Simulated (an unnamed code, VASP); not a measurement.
# Cross-check of Li2O between VASP and the unnamed code, part 2 of 3

One calculation is typed for both programs; each brings its own data sets and cutoff. How far apart do they land?

VASP 6.6.1 and the unnamed code.

So far: Starting point; the unnamed code: elastic constants, LDA.

### Step 3. VASP: elastic constants, LDA

Level of this step: LDA; plane waves and PAW (O, Li_sv) (VASP).

The same cell, functional (in two slightly different forms), mesh and smearing now go to VASP, with its own data sets and cutoff.

Lines of VASP's logs that name or quote its potential files are left out.

Contents of INCAR:

```
SYSTEM = Li2O
PREC = Accurate
ENCUT = 1000
EDIFF = 1E-08
NELM = 100
ISMEAR = 0
SIGMA = 0.03
LREAL = .FALSE.
ALGO = Normal
GGA = CA
NBANDS = 12
LORBIT = 11
LWAVE = .FALSE.
LCHARG = .FALSE.
KPAR = 4
IBRION = 6
NFREE = 2
POTIM = 0.015
ISIF = 3
NSW = 1
```

Contents of POSCAR:

```
Li2O
1.0
    0.0000000000      2.2424148269      2.2424148269
    2.2424148269      0.0000000000      2.2424148269
    2.2424148269      2.2424148269      0.0000000000
O Li
1 2
Direct
    0.0000000000      0.0000000000      0.0000000000
    0.7500000000      0.7500000000      0.7500000000
    0.2500000000      0.2500000000      0.2500000000
```

Contents of KPOINTS:

```
Automatic mesh
0
Gamma
10 10 10
0 0 0
```

The projector-augmented-wave data sets are O and Li_sv (LDA family, release 64).

The run is started by

```console
mpirun -np 4 vasp_std
```

Numbers of over 12 decimals in the logs are rounded to 6 here.

The log of the run:

```text
[banner, memory and clock lines left out]
running    4 mpi-ranks, on    1 nodes
 distrk:  each k-point on    1 cores,    4 groups
 distr:  one band on    1 cores,    1 groups

 POSCAR found type information on POSCAR O Li
 POSCAR found :  2 types and       3 ions
 LDA part: xc-table for (Slater(with rela. corr.)+CA(PZ))
 , standard interpolation
 POSCAR, INCAR and KPOINTS ok, starting setup
 FFT: planning ... GRIDC
 FFT: planning ... GRID_SOFT
 FFT: planning ... GRID
 WAVECAR not read
 entering main loop
       N       E                     dE             d eps       ncg     rms          rms(c)
DAV:   1     0.668820379111E+02    0.66882E+02   -0.87764E+03  1128   0.171E+03
DAV:   2    -0.113149918455E+02   -0.78197E+02   -0.74471E+02  1308   0.322E+02
DAV:   3    -0.173459434223E+02   -0.60310E+01   -0.59670E+01  1984   0.675E+01
DAV:   4    -0.175094590992E+02   -0.16352E+00   -0.16338E+00  1368   0.106E+01
DAV:   5    -0.175116983531E+02   -0.22393E-02   -0.22392E-02  1528   0.103E+00    0.729E+00
DAV:   6    -0.158381879310E+02    0.16735E+01   -0.80901E+00  1148   0.162E+01    0.275E+00
DAV:   7    -0.157861752133E+02    0.52013E-01   -0.19115E-01  1320   0.333E+00    0.143E+00
DAV:   8    -0.157626889026E+02    0.23486E-01   -0.65766E-02  1448   0.242E+00    0.361E-01
DAV:   9    -0.157613500377E+02    0.13389E-02   -0.55954E-03  1304   0.679E-01    0.101E-01
DAV:  10    -0.157614498555E+02   -0.99818E-04   -0.27755E-04  1328   0.154E-01    0.361E-02
DAV:  11    -0.157614333243E+02    0.16531E-04   -0.25975E-05  1292   0.621E-02    0.780E-03
DAV:  12    -0.157614331764E+02    0.14795E-06   -0.30532E-06  1532   0.200E-02    0.368E-03
DAV:  13    -0.157614330748E+02    0.10157E-06   -0.11924E-06  1372   0.101E-02    0.954E-04
DAV:  14    -0.157614330720E+02    0.28067E-08   -0.16530E-08  1204   0.134E-03
   1 F= -.15761433E+02 E0= -.15761433E+02  d E =-.254047E-37
[... from here on, the cycles between the ionic steps are left out ...]
   2 F= -.15759048E+02 E0= -.15759048E+02  d E =-.432044E-14
   3 F= -.15756455E+02 E0= -.15756455E+02  d E =-.876025E-22
   8 F= -.15760327E+02 E0= -.15760327E+02  d E =-.268996E-33
   9 F= -.15760327E+02 E0= -.15760327E+02  d E =-.263641E-33
  10 F= -.15760327E+02 E0= -.15760327E+02  d E =-.266043E-33
  11 F= -.15760327E+02 E0= -.15760327E+02  d E =-.264884E-33
  12 F= -.15760327E+02 E0= -.15760327E+02  d E =-.265898E-33
  13 F= -.15760327E+02 E0= -.15760327E+02  d E =-.265207E-33
  14 F= -.15760706E+02 E0= -.15760706E+02  d E =-.629323E-38
  15 F= -.15760706E+02 E0= -.15760706E+02  d E =-.622435E-38
  16 F= -.15760791E+02 E0= -.15760791E+02  d E =-.503808E-34
 Finite differences progress:
  Degree of freedom:   8/  8
  Displacement:        1/  2
  Total:              15/ 16
 bond charge predicted
       N       E                     dE             d eps       ncg     rms          rms(c)
DAV:   1    -0.157604746796E+02    0.31672E-03   -0.24112E+00  4216   0.143E+01    0.561E-02
DAV:   2    -0.157608175692E+02   -0.34289E-03   -0.40304E-03  4648   0.770E-01    0.345E-02
DAV:   3    -0.157607915714E+02    0.25998E-04   -0.94770E-05  5556   0.102E-01    0.591E-03
DAV:   4    -0.157607914852E+02    0.86211E-07   -0.82678E-06  4952   0.260E-02    0.327E-03
DAV:   5    -0.157607914092E+02    0.75941E-07   -0.28021E-07  5640   0.552E-03    0.115E-03
DAV:   6    -0.157607914094E+02   -0.15143E-09   -0.60878E-08  5008   0.255E-03
  17 F= -.15760791E+02 E0= -.15760791E+02  d E =-.509786E-34
 Finite differences progress:
  Degree of freedom:   8/  8
  Displacement:        2/  2
  Total:              16/ 16
```

Hardware: 4 MPI ranks of AMD EPYC 7R43 (Zen 3), shared host.

Parts of OUTCAR (step 3):

```text
ion  position               nearest neighbor table
   1  0.000  0.000  0.000-   2 1.94   2 1.94   2 1.94   2 1.94   3 1.94   3 1.94   3 1.94   3 1.94

  LATTYP: Found a face centered cubic cell.
 ALAT       =     4.4848296538

 Subroutine GETGRP returns: Found 48 space group operations
 (whereof 48 operations were pure point group operations)

The static configuration has the point symmetry O_h .

 Found     47 irreducible k-points:

   k-points           NKPTS =     47   k-points in BZ     NKDIM =     47   number of bands    NBANDS=     12

   dimension x,y,z NGX =    36 NGY =   36 NGZ =   36
   dimension x,y,z NGXF=    72 NGYF=   72 NGZF=   72

   ENCUT  = 1000.0 eV  73.50 Ry    8.57 a.u.   8.18  8.18  8.18*2*pi/ulx,y,z

   NELECT =      12.0000    total number of electrons

 k-points in reciprocal lattice and weights: Automatic mesh
   0.00000000  0.00000000  0.00000000       0.001
   0.10000000  0.00000000  0.00000000       0.008
   0.20000000  0.00000000  0.00000000       0.008
   0.30000000  0.00000000  0.00000000       0.008
   0.40000000  0.00000000  0.00000000       0.008
   0.50000000  0.00000000  0.00000000       0.004
   0.10000000  0.10000000  0.00000000       0.006
   0.20000000  0.10000000  0.00000000       0.024
   0.30000000  0.10000000  0.00000000       0.024
[...]
-0.30000000  0.40000000  0.20000000       0.024
  -0.30000000  0.50000000  0.20000000       0.012

 average (electrostatic) potential at core
       1 -71.5876       2 -62.6028       3 -62.6029

 E-fermi :   1.9063

 k-point     1 :       0.0000    0.0000    0.0000
  band No.  band energies     occupation
    ...
      2     -39.6129      2.00000
      3     -13.6006      2.00000
      4       1.6271      2.00000
      5       1.6435      2.00000
      6       1.6589      2.00000
      7       7.5705      0.00000
      8      13.7253      0.00000
      9      13.7272      0.00000
     10      13.7300      0.00000
     11      21.2443      0.00000
    ...

 k-point     2 :       0.1000    0.0000    0.0000
  band No.  band energies     occupation
    ...
      2     -39.6228      2.00000
      3     -13.5812      2.00000
      4       1.2847      2.00000
      5       1.5720      2.00000
      6       1.5943      2.00000
      7       7.8284      0.00000
      8      13.8016      0.00000
      9      13.8888      0.00000
     10      13.8898      0.00000
     11      20.1871      0.00000
    ...

 k-point     3 :       0.2000    0.0000    0.0000
  band No.  band energies     occupation
    ...
      2     -39.6521      2.00000
      3     -13.5282      2.00000
      4       0.4282      2.00000
      5       1.4343      2.00000
      6       1.4580      2.00000
      7       8.4910      0.00000
      8      13.8705      0.00000
      9      14.1753      0.00000
     10      14.1996      0.00000
     11      19.1375      0.00000
    ...

  Total        0.0849554      0.0838377      0.0838377      0.0000000     -0.0120615      0.0000000
  in kB        6.0356467      5.9562354      5.9562354      0.0000000     -0.8569060      0.0000000
  external PRESSURE =       5.9827059 kB  Pullay stress =       0.0000000 kB

  energy-cutoff  :     1000.00
  volume of cell :       22.55
      direct lattice vectors                 reciprocal lattice vectors
     0.000000000  2.242414827  2.242414827    -0.222973909  0.222973909  0.222973909
     2.242414827  0.000000000  2.242414827     0.222973909 -0.222973909  0.222973909
     2.242414827  2.242414827  0.000000000     0.222973909  0.222973909 -0.222973909

 POSITION                                       TOTAL-FORCE (eV/Angst)
 -----------------------------------------------------------------------------------
      0.00000      0.00000      0.00000        -0.048433      0.000000      0.000000
      3.34862      3.36362      3.36362         0.085605      0.000000      0.000000
      1.12121      1.12121      1.12121        -0.037172      0.000000      0.000000
 -----------------------------------------------------------------------------------
    total drift:                               -0.000029     -0.000000     -0.000000

  FREE ENERGIE OF THE ION-ELECTRON SYSTEM (eV)
  ---------------------------------------------------
  free  energy   TOTEN  =       -15.7607914094 eV

  energy  without entropy=      -15.7607914094  energy(sigma->0) =      -15.76079141

  SYMMETRIZED ELASTIC MODULI (kBar)
 Direction    XX          YY          ZZ          XY          YZ          ZX
 --------------------------------------------------------------------------------
 XX        2319.1385    276.2064    276.2064      0.0000      0.0000      0.0000
 YY         276.2064   2319.1385    276.2064      0.0000     -0.0000     -0.0000
 ZZ         276.2064    276.2064   2319.1385      0.0000      0.0000      0.0000
 XY           0.0000      0.0000      0.0000    699.6016      0.0000      0.0000
 YZ           0.0000     -0.0000      0.0000      0.0000    699.6016      0.0000
 ZX           0.0000     -0.0000      0.0000      0.0000      0.0000    699.6016
 --------------------------------------------------------------------------------

 Eigenvectors and eigenvalues of the dynamical matrix
 ----------------------------------------------------

   1 f  =   16.896110 THz   106.161389 2PiTHz  563.593557 cm-1    69.876664 meV
             X         Y         Z           dx          dy          dz
      0.000000  0.000000  0.000000     0.000000   -0.000000   -0.000000
      3.363622  3.363622  3.363622    -0.693148   -0.138139    0.021535
      1.121207  1.121207  1.121207     0.693148    0.138139   -0.021535

   2 f  =   16.896110 THz   106.161389 2PiTHz  563.593557 cm-1    69.876664 meV
             X         Y         Z           dx          dy          dz
      0.000000  0.000000  0.000000     0.000000   -0.000000   -0.000000
      3.363622  3.363622  3.363622     0.108588   -0.463341    0.522995
      1.121207  1.121207  1.121207    -0.108588    0.463341   -0.522995

   3 f  =   16.896110 THz   106.161389 2PiTHz  563.593557 cm-1    69.876664 meV
             X         Y         Z           dx          dy          dz
      0.000000  0.000000  0.000000    -0.000000    0.000000    0.000000
      3.363622  3.363622  3.363622    -0.088060    0.515978    0.475407
      1.121207  1.121207  1.121207     0.088060   -0.515978   -0.475407

   4 f  =   14.536241 THz    91.333898 2PiTHz  484.876817 cm-1    60.117036 meV
             X         Y         Z           dx          dy          dz
      0.000000  0.000000  0.000000     0.147156   -0.549435   -0.379201
      3.363622  3.363622  3.363622    -0.111092    0.414783    0.286269
      1.121207  1.121207  1.121207    -0.111092    0.414783    0.286269

   5 f  =   14.536241 THz    91.333898 2PiTHz  484.876817 cm-1    60.117036 meV
             X         Y         Z           dx          dy          dz
      0.000000  0.000000  0.000000    -0.658435   -0.183528    0.010400
      3.363622  3.363622  3.363622     0.497070    0.138550   -0.007851
      1.121207  1.121207  1.121207     0.497070    0.138550   -0.007851

   6 f  =   14.536241 THz    91.333898 2PiTHz  484.876817 cm-1    60.117036 meV
             X         Y         Z           dx          dy          dz
      0.000000  0.000000  0.000000    -0.110161    0.362996   -0.568705
      3.363622  3.363622  3.363622     0.083164   -0.274035    0.429331
      1.121207  1.121207  1.121207     0.083164   -0.274035    0.429331

   7 f/i=    0.004451 THz     0.027968 2PiTHz    0.148479 cm-1     0.018409 meV
             X         Y         Z           dx          dy          dz
      0.000000  0.000000  0.000000     0.729814   -0.006431    0.001565
      3.363622  3.363622  3.363622     0.483368   -0.004259    0.001037
      1.121207  1.121207  1.121207     0.483368   -0.004259    0.001037

   8 f/i=    0.004451 THz     0.027968 2PiTHz    0.148479 cm-1     0.018409 meV
             X         Y         Z           dx          dy          dz
      0.000000  0.000000  0.000000     0.005791    0.704034    0.192290
      3.363622  3.363622  3.363622     0.003835    0.466293    0.127357
      1.121207  1.121207  1.121207     0.003835    0.466293    0.127357

   9 f/i=    0.004451 THz     0.027968 2PiTHz    0.148479 cm-1     0.018409 meV
             X         Y         Z           dx          dy          dz
      0.000000  0.000000  0.000000     0.003204    0.192270   -0.704056
      3.363622  3.363622  3.363622     0.002122    0.127343   -0.466308
      1.121207  1.121207  1.121207     0.002122    0.127343   -0.466308

 ELASTIC MODULI CONTR FROM IONIC RELAXATION (kBar)
 Direction    XX          YY          ZZ          XY          YZ          ZX
 --------------------------------------------------------------------------------
 XX          -0.0000     -0.0000     -0.0000     -0.0000      0.0000     -0.0000
 YY          -0.0000     -0.0000     -0.0000     -0.0000      0.0000     -0.0000
 ZZ          -0.0000     -0.0000     -0.0000      0.0000      0.0000     -0.0000
 XY          -0.0000     -0.0000      0.0000    -11.0730     -0.0000      0.0000
 YZ           0.0000      0.0000      0.0000     -0.0000    -11.0730      0.0000
 ZX          -0.0000     -0.0000     -0.0000      0.0000      0.0000    -11.0730
 --------------------------------------------------------------------------------

 TOTAL ELASTIC MODULI (kBar)
 Direction    XX          YY          ZZ          XY          YZ          ZX
 --------------------------------------------------------------------------------
 XX        2319.1385    276.2064    276.2064      0.0000      0.0000      0.0000
 YY         276.2064   2319.1385    276.2064      0.0000     -0.0000     -0.0000
 ZZ         276.2064    276.2064   2319.1385      0.0000      0.0000      0.0000
 XY           0.0000      0.0000      0.0000    688.5286     -0.0000      0.0000
 YZ           0.0000     -0.0000      0.0000     -0.0000    688.5286      0.0000
 ZX           0.0000     -0.0000      0.0000      0.0000      0.0000    688.5286
 --------------------------------------------------------------------------------

 total charge
# of ion       s       p       d       tot
------------------------------------------
    1        1.518   3.516   0.000   5.034
    2        2.043   0.124   0.000   2.167
    3        2.043   0.124   0.000   2.167
--------------------------------------------------
tot          5.604   3.763   0.000   9.367

[... 3 further parts left out ...]
```

The last energy, forces, stress and levels in OUTCAR belong to the last displaced cell, not to the cell of POSCAR.

### Step 4. Differences

Known differences besides the PAW data sets themselves: the two LDA forms differ slightly; the cutoff is 420 eV in the unnamed code and 1000 eV in VASP; the unnamed code makes its cores anew for this functional, VASP keeps those of its LDA data sets. Total energies have different zeros and are not compared.

The two programs side by side:

```tsv
quantity	unnamed code	VASP	difference
C11 (GPa)	232.6	231.9	+0.29 %
C22 (GPa)	232.6	231.9	+0.29 %
C33 (GPa)	232.6	231.9	+0.29 %
C12 (GPa)	27.8	27.6	+0.58 %
C13 (GPa)	27.8	27.6	+0.58 %
C23 (GPa)	27.8	27.6	+0.58 %
C44 (GPa)	68.7	68.8	-0.25 %
C55 (GPa)	68.7	68.8	-0.25 %
C66 (GPa)	68.7	68.8	-0.25 %
```

(Part 2 of 3 ends here.)

[Lines on the potential files, build, host, timing and source positions are cut from VASP's logs without a mark.]

[Logs are printed without paths, hosts, clocks, repeated set-up lines and the standing remarks that a program may print on its own settings, such as how far it seeks lower states.]

[Hosts, paths, dates, database ids (printed as entryN), source tags and the programs' standing remarks are cut or masked in the printed files.]
